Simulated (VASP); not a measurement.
# CePb3 (Pm-3m) in VASP: notebook

CePb3 is run at these levels: PBEsol; tasks: single point.

All numbers are computed with VASP 6.6.1; they aren't measurements. Logs are shortened: lines on timing, memory, paths and dates and some standing lists are left out, and cuts for length are marked.

**1. The cell of the first run**

It takes space group Pm-3m (No. 221, cubic). Conventional cell: a = 4.765 Å, b = 4.765 Å, c = 4.765 Å, α = 90.00°, β = 90.00°, γ = 90.00°. Pb (site symmetry 4/mmm) has 8 Pb at 3.37 Å and 4 Ce at 3.37 Å within 4.4 Å. Ce (site symmetry m-3m) has 12 Pb at 3.37 Å within 4.4 Å.

**2. Single point, PBEsol, collinear spin, ferromagnetic start**

Contents of INCAR:

```
  ALGO = Normal
  EDIFF = 1E-7
  ENCUT = 520
  GGA = PS
  ISIF = 2
  ISMEAR = -1
  ISPIN = 2
  LASPH = True
  LCHARG = True
  LELF = True
  LMAXMIX = 6
  LORBIT = 11
  LREAL = False
  LVHAR = True
  LWAVE = False
  MAGMOM = 0 0 0 1
  NBANDS = 39
  NELM = 150
  PREC = Accurate
  SIGMA = 0.05
```

Contents of KPOINTS:

```
k-points
0
Gamma
  6 6 6
```

Contents of POSCAR:

```
CePb3
1.0
    4.7647068328      0.0000000000      0.0000000000
    0.0000000000      4.7647068328      0.0000000000
    0.0000000000      0.0000000000      4.7647068328
Pb Ce
3 1
Direct
    0.5000000000      0.5000000000      0.0000000000
    0.5000000000      0.0000000000      0.5000000000
    0.0000000000      0.5000000000      0.5000000000
    0.0000000000      0.0000000000      0.0000000000
```

Potentials or basis: VASP PAW PBE potentials, release 64 (Pb_d, Ce).

Run with:

```
> cat potpaw_PBE.64/Pb_d/POTCAR potpaw_PBE.64/Ce/POTCAR > POTCAR
> mpirun -np 1 vasp_std > vasp.out
```

OUTCAR:

```text
EDIFF = 1E-7
   ENCUT = 520
   GGA = PS
   ISIF = 2
   ISMEAR = -1
   ISPIN = 2
   LASPH = True
   LORBIT = 11
   LREAL = False
   NELM = 150
   PREC = Accurate

 ion  position               nearest neighbor table
   1  0.500  0.500  0.000-   2 3.37   3 3.37   4 3.37   2 3.37   3 3.37   2 3.37   4 3.37   2 3.37
                             3 3.37   4 3.37   3 3.37   4 3.37
   2  0.500  0.000  0.500-   1 3.37   3 3.37   4 3.37   1 3.37   4 3.37   1 3.37   3 3.37   1 3.37
                             3 3.37   4 3.37   4 3.37   3 3.37
   3  0.000  0.500  0.500-   1 3.37   2 3.37   4 3.37   1 3.37   4 3.37   2 3.37   4 3.37   4 3.37
                             1 3.37   2 3.37   1 3.37   2 3.37
   4  0.000  0.000  0.000-   1 3.37   2 3.37   3 3.37   2 3.37   3 3.37   1 3.37   3 3.37   3 3.37
                             1 3.37   2 3.37   2 3.37   1 3.37

  LATTYP: Found a simple cubic cell.
 ALAT       =     4.7647068328

  Lattice vectors:

 A1 = (   4.7647068328,   0.0000000000,   0.0000000000)
 A2 = (   0.0000000000,   4.7647068328,   0.0000000000)
 A3 = (   0.0000000000,   0.0000000000,   4.7647068328)

Analysis of symmetry for initial positions (statically):
=====================================================================
 Subroutine PRICEL returns:
 Original cell was already a primitive cell.

 Routine SETGRP: Setting up the symmetry group for a
 simple cubic supercell.

 Subroutine GETGRP returns: Found 48 space group operations
 (whereof 48 operations were pure point group operations)
 out of a pool of 48 trial point group operations.

The static configuration has the point symmetry O_h .

Analysis of symmetry for dynamics (positions and initial velocities):
=====================================================================
 Subroutine PRICEL returns:
 Original cell was already a primitive cell.

 Routine SETGRP: Setting up the symmetry group for a
 simple cubic supercell.

 Subroutine GETGRP returns: Found 48 space group operations
 (whereof 48 operations were pure point group operations)
 out of a pool of 48 trial point group operations.

The dynamic configuration has the point symmetry O_h .

Analysis of structural, dynamic, and magnetic symmetry:
=====================================================================
 Subroutine PRICEL returns:
 Original cell was already a primitive cell.

 Routine SETGRP: Setting up the symmetry group for a
 simple cubic supercell.

 Subroutine GETGRP returns: Found 48 space group operations
 (whereof 48 operations were pure point group operations)
 out of a pool of 48 trial point group operations.

The overall configuration has the point symmetry O_h .

 Subroutine INISYM returns: Found 48 space group operations
 (whereof 48 operations are pure point group operations),
 and found     1 'primitive' translations

----------------------------------------------------------------------------------------

                                     Primitive cell

  volume of cell :     108.1704

  direct lattice vectors                    reciprocal lattice vectors
     4.764706833  0.000000000  0.000000000     0.209876501  0.000000000  0.000000000
     0.000000000  4.764706833  0.000000000     0.000000000  0.209876501  0.000000000
     0.000000000  0.000000000  4.764706833     0.000000000  0.000000000  0.209876501

  length of vectors
     4.764706833  4.764706833  4.764706833     0.209876501  0.209876501  0.209876501

  position of ions in fractional coordinates (direct lattice)
     0.500000000  0.500000000  0.000000000
     0.500000000  0.000000000  0.500000000
     0.000000000  0.500000000  0.500000000
     0.000000000  0.000000000  0.000000000

  ion indices of the primitive-cell ions
   primitive index   ion index
                 1           1
                 2           2
                 3           3
                 4           4

----------------------------------------------------------------------------------------

 KPOINTS: k-points

Automatic generation of k-mesh.
 Grid dimensions read from file:
 generate k-points for:    6    6    6

 Generating k-lattice:

  Cartesian coordinates                     Fractional coordinates (reciprocal lattice)
     0.034979417  0.000000000  0.000000000     0.166666667  0.000000000  0.000000000
     0.000000000  0.034979417  0.000000000     0.000000000  0.166666667  0.000000000
     0.000000000  0.000000000  0.034979417     0.000000000  0.000000000  0.166666667

  Length of vectors
     0.034979417  0.034979417  0.034979417

  Shift w.r.t. Gamma in fractional coordinates (k-lattice)
     0.000000000  0.000000000  0.000000000

 Subroutine IBZKPT returns following result:
 ===========================================

 Found     20 irreducible k-points:

 Following reciprocal coordinates:
            Coordinates               Weight
  0.000000  0.000000  0.000000      1.000000
  0.166667  0.000000  0.000000      6.000000
  0.333333  0.000000  0.000000      6.000000
  0.500000  0.000000  0.000000      3.000000
  0.166667  0.166667  0.000000     12.000000
  0.333333  0.166667  0.000000     24.000000
[... 12 lines left out ...]
  0.500000  0.500000  0.333333      6.000000
  0.500000  0.500000  0.500000      1.000000
   k-points           NKPTS =     20   k-points in BZ     NKDIM =     20   number of bands    NBANDS=     39
   number of dos      NEDOS =    301   number of ions     NIONS =      4
   total plane-waves  NPLWV =  46656
   dimension x,y,z NGX =    36 NGY =   36 NGZ =   36
   dimension x,y,z NGXF=    72 NGYF=   72 NGZF=   72
   ions per type =               3   1
   NGX,Y,Z   is equivalent  to a cutoff of  12.56, 12.56, 12.56 a.u.
   NGXF,Y,Z  is equivalent  to a cutoff of  25.12, 25.12, 25.12 a.u.
 SYSTEM =  unknown system
   PREC   = accura    normal or accurate (medium, high low for compatibility)
   ISTART =      0    job   : 0-new  1-cont  2-samecut
   ICHARG =      2    charge: 1-file 2-atom 10-const
   ISPIN  =      2    spin polarized calculation?
   LNONCOLLINEAR =      F non collinear calculations
   LSORBIT =      F    spin-orbit coupling
   LASPH  =      T    aspherical Exc in radial PAW
   ENCUT  =  520.0 eV  38.22 Ry    6.18 a.u.   8.86  8.86  8.86*2*pi/ulx,y,z
   NELM   =    150;   NELMIN=  2; NELMDL= -5     # of ELM steps
   EDIFF  = 0.1E-06   stopping-criterion for ELM
   LREAL  =      F    real-space projection
   EDIFFG = 0.1E-05   stopping-criterion for IOM
   NSW    =      0    number of steps for IOM
   IBRION =     -1    ionic relax: 0-MD 1-quasi-New 2-CG
   NFREE  =      0    steps in history (QN), initial steepest desc. (CG)
   ISIF   =      2    stress and relaxation
   ISYM   =      2    0-nonsym 1-usesym 2-fastsym
   POTIM  = 0.5000    time-step for ionic-motion
   TEBEG  =    0.0;   TEEND  =   0.0 temperature during run
   PSTRESS=    0.0 pullay stress
   NELECT =      54.0000    total number of electrons
   NUPDOWN=      -1.0000    fix difference up-down
   EMIN   =  10.00;   EMAX   =-10.00  energy-range for DOS
   EFERMI =   0.00;   METHOD = LEGACY
   ISMEAR =    -1;   SIGMA  =   0.05  broadening in eV -4-tet -1-fermi 0-gaus
   EFERMI_NEDOS =   21; number of points for ismear=-14 and -15
   IALGO  =     38    algorithm
   IMIX   =      4    mixing-type and parameters
     AMIX     =   0.40;   BMIX     =  1.00
     AMIX_MAG =   1.60;   BMIX_MAG =  1.00
  volume/ion in A,a.u.               =      27.04       182.49
  Fermi-wavevector in a.u.,A,eV,Ry     =   1.298683  2.454155 22.947289  1.686578
  Thomas-Fermi vector in A             =   2.429996
   LORBIT       =     11    0 simple, 1 ext, 2 COOP (PROOUT), +10 PAW based schemes
   GGA     = PS    functional components
   LHFCALC =     F    Hartree Fock is set to
   AEXX    =    0.0000 exact exchange contribution
   IVDW    =     0    specifies the selected vdW correction
   LEPSILON=     F    determine dielectric tensor
   LRPA    =     F    only Hartree local field effects (RPA)
 spin polarized calculation
  energy-cutoff  :      520.00
  volume of cell :      108.17
 maximum number of plane-waves:      2945
 NGX is ok and might be reduce to    36
   NGX = 17   NGY = 17   NGZ = 17

 number of electron      54.0000002 magnetization       0.7273226

 Free energy of the ion-electron system (eV)
  ---------------------------------------------------
  ext. energy  EPLUGINS =         0.00000000
  ---------------------------------------------------
  free energy    TOTEN  =       -20.05585422 eV

  energy without entropy =      -20.00538058  energy(sigma->0) =      -20.03061740

 E-fermi :   8.6677     XC(G=0): -11.0090

 val. band max:        8.6613619150   @ k =   0.5000   0.0000   0.0000
 cond. band min:       8.6810689579   @ k =   0.3333   0.3333   0.1667
 fundamental gap:      0.0197070428
 Fermi energy:         8.6676991979

 spin component 1

 k-point     1 :       0.0000    0.0000    0.0000
  band No.  band energies     occupation
      1     -26.2353      1.00000
      2      -9.0824      1.00000
      3      -9.0824      1.00000
      4      -9.0824      1.00000
      5      -8.4354      1.00000
      6      -8.4354      1.00000
[... 31 lines left out ...]
     38      11.3126      0.00000
     39      11.3154      0.00000

 k-point     2 :       0.1667    0.0000    0.0000
  band No.  band energies     occupation
      1     -26.2342      1.00000
      2      -9.1600      1.00000
      3      -9.1275      1.00000
      4      -9.1275      1.00000
      5      -8.4287      1.00000
      6      -8.3873      1.00000
[... 745 lines left out ...]
     38      11.9866      0.00000
     39      12.2759      0.00000

 k-point    20 :       0.5000    0.5000    0.5000
  band No.  band energies     occupation
      1     -26.2267      1.00000
      2      -9.1563      1.00000
      3      -9.1563      1.00000
      4      -9.1563      1.00000
      5      -8.3205      1.00000
      6      -8.3205      1.00000
[... 31 lines left out ...]
     38      12.0645      0.00000
     39      12.0645      0.00000
 Fermi energy:         8.6676991979

 spin component 2

 k-point     1 :       0.0000    0.0000    0.0000
  band No.  band energies     occupation
      1     -25.9406      1.00000
      2      -8.8492      1.00000
      3      -8.8492      1.00000
      4      -8.8492      1.00000
      5      -8.4334      1.00000
      6      -8.4334      1.00000
[... 31 lines left out ...]
     38      11.4360      0.00000
     39      11.4689      0.00000

 k-point     2 :       0.1667    0.0000    0.0000
  band No.  band energies     occupation
      1     -25.9394      1.00000
      2      -8.9426      1.00000
      3      -8.9107      1.00000
      4      -8.9107      1.00000
      5      -8.4268      1.00000
      6      -8.3807      1.00000
[... 745 lines left out ...]
     38      12.1131      0.00000
     39      12.3792      0.00000

 k-point    20 :       0.5000    0.5000    0.5000
  band No.  band energies     occupation
      1     -25.9317      1.00000
      2      -8.9255      1.00000
      3      -8.9255      1.00000
      4      -8.9255      1.00000
      5      -8.3192      1.00000
      6      -8.3192      1.00000
[... 31 lines left out ...]
     38      12.1959      0.00000
     39      12.1959      0.00000

------------------------ aborting loop because EDIFF is reached ----------------------------------------

  FORCE on cell =-STRESS in cart. coord.  units (eV):
  Direction    XX          YY          ZZ          XY          YZ          ZX
  --------------------------------------------------------------------------------------
  -------------------------------------------------------------------------------------
  Total        1.0758040      1.0758040      1.0758040     -0.0000000     -0.0000000     -0.0000000
  in kB       15.9343813     15.9343813     15.9343813     -0.0000000     -0.0000000     -0.0000000
  external PRESSURE =      15.9343813 kB  Pullay stress =       0.0000000 kB

 VOLUME and BASIS-vectors are now :
 -----------------------------------------------------------------------------
  energy-cutoff  :      520.00
  volume of cell :      108.17
      direct lattice vectors                 reciprocal lattice vectors
     4.764706833  0.000000000  0.000000000     0.209876501  0.000000000  0.000000000
     0.000000000  4.764706833  0.000000000     0.000000000  0.209876501  0.000000000
     0.000000000  0.000000000  4.764706833     0.000000000  0.000000000  0.209876501

 POSITION                                       TOTAL-FORCE (eV/Angst)
 -----------------------------------------------------------------------------------
      2.38235      2.38235      0.00000         0.000000      0.000000      0.000000
      2.38235      0.00000      2.38235         0.000000      0.000000      0.000000
      0.00000      2.38235      2.38235         0.000000      0.000000      0.000000
      0.00000      0.00000      0.00000         0.000000      0.000000      0.000000
 -----------------------------------------------------------------------------------
    total drift:                                0.000000      0.000000      0.000000

  FREE ENERGIE OF THE ION-ELECTRON SYSTEM (eV)
  ---------------------------------------------------
  free  energy   TOTEN  =       -20.0558542172 eV

  energy  without entropy=      -20.0053805780  energy(sigma->0) =      -20.03061740

 total charge

# of ion       s       p       d       f       tot
--------------------------------------------------
    1        1.325   0.941   9.807   0.000  12.072
    2        1.325   0.941   9.807   0.000  12.072
    3        1.325   0.941   9.807   0.000  12.072
    4        2.023   5.660   0.852   1.101   9.635
--------------------------------------------------
tot          5.997   8.482  30.272   1.101  45.852

 magnetization (x)

# of ion       s       p       d       f       tot
--------------------------------------------------
    1       -0.001   0.009   0.001   0.000   0.009
    2       -0.001   0.009   0.001   0.000   0.009
    3       -0.001   0.009   0.001   0.000   0.009
    4       -0.001  -0.001   0.023   0.591   0.611
--------------------------------------------------
tot         -0.005   0.027   0.025   0.591   0.638
```

Run time: 3.2 min. Hardware: 1 thread of Intel Xeon 8481C, shared host; peak memory 0.33 GiB.

What came out:

* Free energy: -20.0559 eV
* Pressure: 1.6 GPa
* Net moment: 0.73 μB per cell
* Site moments: Pb +0.01; Ce +0.61 μB
* Valence electrons inside the program's atomic spheres: Pb 12.07; Ce 9.63

Caveat: the magnetic or orbital state may not be the lowest; the PAW data sets were made with another functional, which shifts forces and pressure a little; spin-orbit coupling is left out, which moves the levels of the heavy elements; semilocal functionals describe open f shells poorly, which spoils levels, moments and volumes. The state reached can hang on the start; a lower one may exist.

**3. Single point, PBEsol, collinear spin, ferromagnetic start**

This run uses another cell than the first one, of 27.62 Å³/atom.

Contents of INCAR:

```
PREC = Accurate
ENCUT = 520
EDIFF = 1E-6
ISMEAR = -1
SIGMA = 0.05
LREAL = False
LASPH = True
NELM = 150
ALGO = Normal
ISIF = 2
LWAVE = False
LCHARG = True
ISPIN = 2
MAGMOM = 0 0 0 1
LORBIT = 11
LMAXMIX = 6
GGA = PS
LELF = True
LVHAR = True
NBANDS = 39
```

Contents of KPOINTS:

```
Automatic mesh
0
Gamma
  6 6 6
```

Contents of POSCAR:

```
CePb3
1.0
    4.7982622118      0.0000000000      0.0000000000
    0.0000000000      4.7982622118      0.0000000000
    0.0000000000      0.0000000000      4.7982622118
Pb Ce
3 1
Direct
    0.5000000000      0.5000000000      0.0000000000
    0.5000000000      0.0000000000      0.5000000000
    0.0000000000      0.5000000000      0.5000000000
    0.0000000000      0.0000000000      0.0000000000
```

Potentials or basis: VASP PAW PBE potentials, release 64 (Pb_d, Ce).

Run with:

```
> cat potpaw_PBE.64/Pb_d/POTCAR potpaw_PBE.64/Ce/POTCAR > POTCAR
> mpirun -np 1 vasp_std > vasp.out
```

It took 3.3 min on 1 thread of Intel Xeon 8481C, shared host; peak memory 0.33 GiB.

The run converged. Its results:

- Free energy: -20.0714 eV
- Pressure: 0.3 GPa
- Net moment: 0.80 μB per cell
- Site moments: Pb +0.01; Ce +0.67 μB
- Valence electrons inside the program's atomic spheres: Pb 12.06; Ce 9.62

Levels at points of the mesh, in eV from the Fermi level:
Spin up:
```
           k point  band 23  band 24  band 25  band 26  band 27  band 28  band 29  band 30  band 31  band 32
(0.00, 0.00, 0.00)    -2.58    -2.58    -2.58    -0.17    -0.17    -0.17     0.36     0.48     0.48     0.48
(0.50, 0.00, 0.00)    -2.57    -2.57    -1.88    -0.34    -0.34    -0.13     0.12     0.32     0.32     0.35
(0.50, 0.50, 0.00)    -4.22    -1.43    -1.43    -1.05    -0.17    -0.17    -0.13     0.24     0.26     0.26
(0.50, 0.50, 0.50)    -4.72    -2.78    -2.78    -2.78     0.14     0.14     0.14     0.31     0.31     0.31
```
Spin down:
```csv
k point,band 22,band 23,band 24,band 25,band 26,band 27,band 28,band 29,band 30,band 31
"(0.00, 0.00, 0.00)",-6.76,-2.54,-2.54,-2.54,0.25,0.25,0.25,0.65,0.82,0.82
"(0.50, 0.00, 0.00)",-6.44,-2.52,-2.52,-1.80,-0.10,-0.10,-0.06,0.40,0.65,0.74
"(0.50, 0.50, 0.00)",-8.42,-4.16,-1.35,-1.35,-1.04,0.00,0.13,0.13,0.66,0.66
"(0.50, 0.50, 0.50)",-8.44,-4.71,-2.73,-2.73,-2.73,0.65,0.65,0.65,0.67,0.67
```

Caveat: the magnetic or orbital state may not be the lowest; the PAW data sets were made with another functional, which shifts forces and pressure a little; spin-orbit coupling is left out, which moves the levels of the heavy elements; semilocal functionals describe open f shells poorly, which spoils levels, moments and volumes.

[end of part 1 of 2]
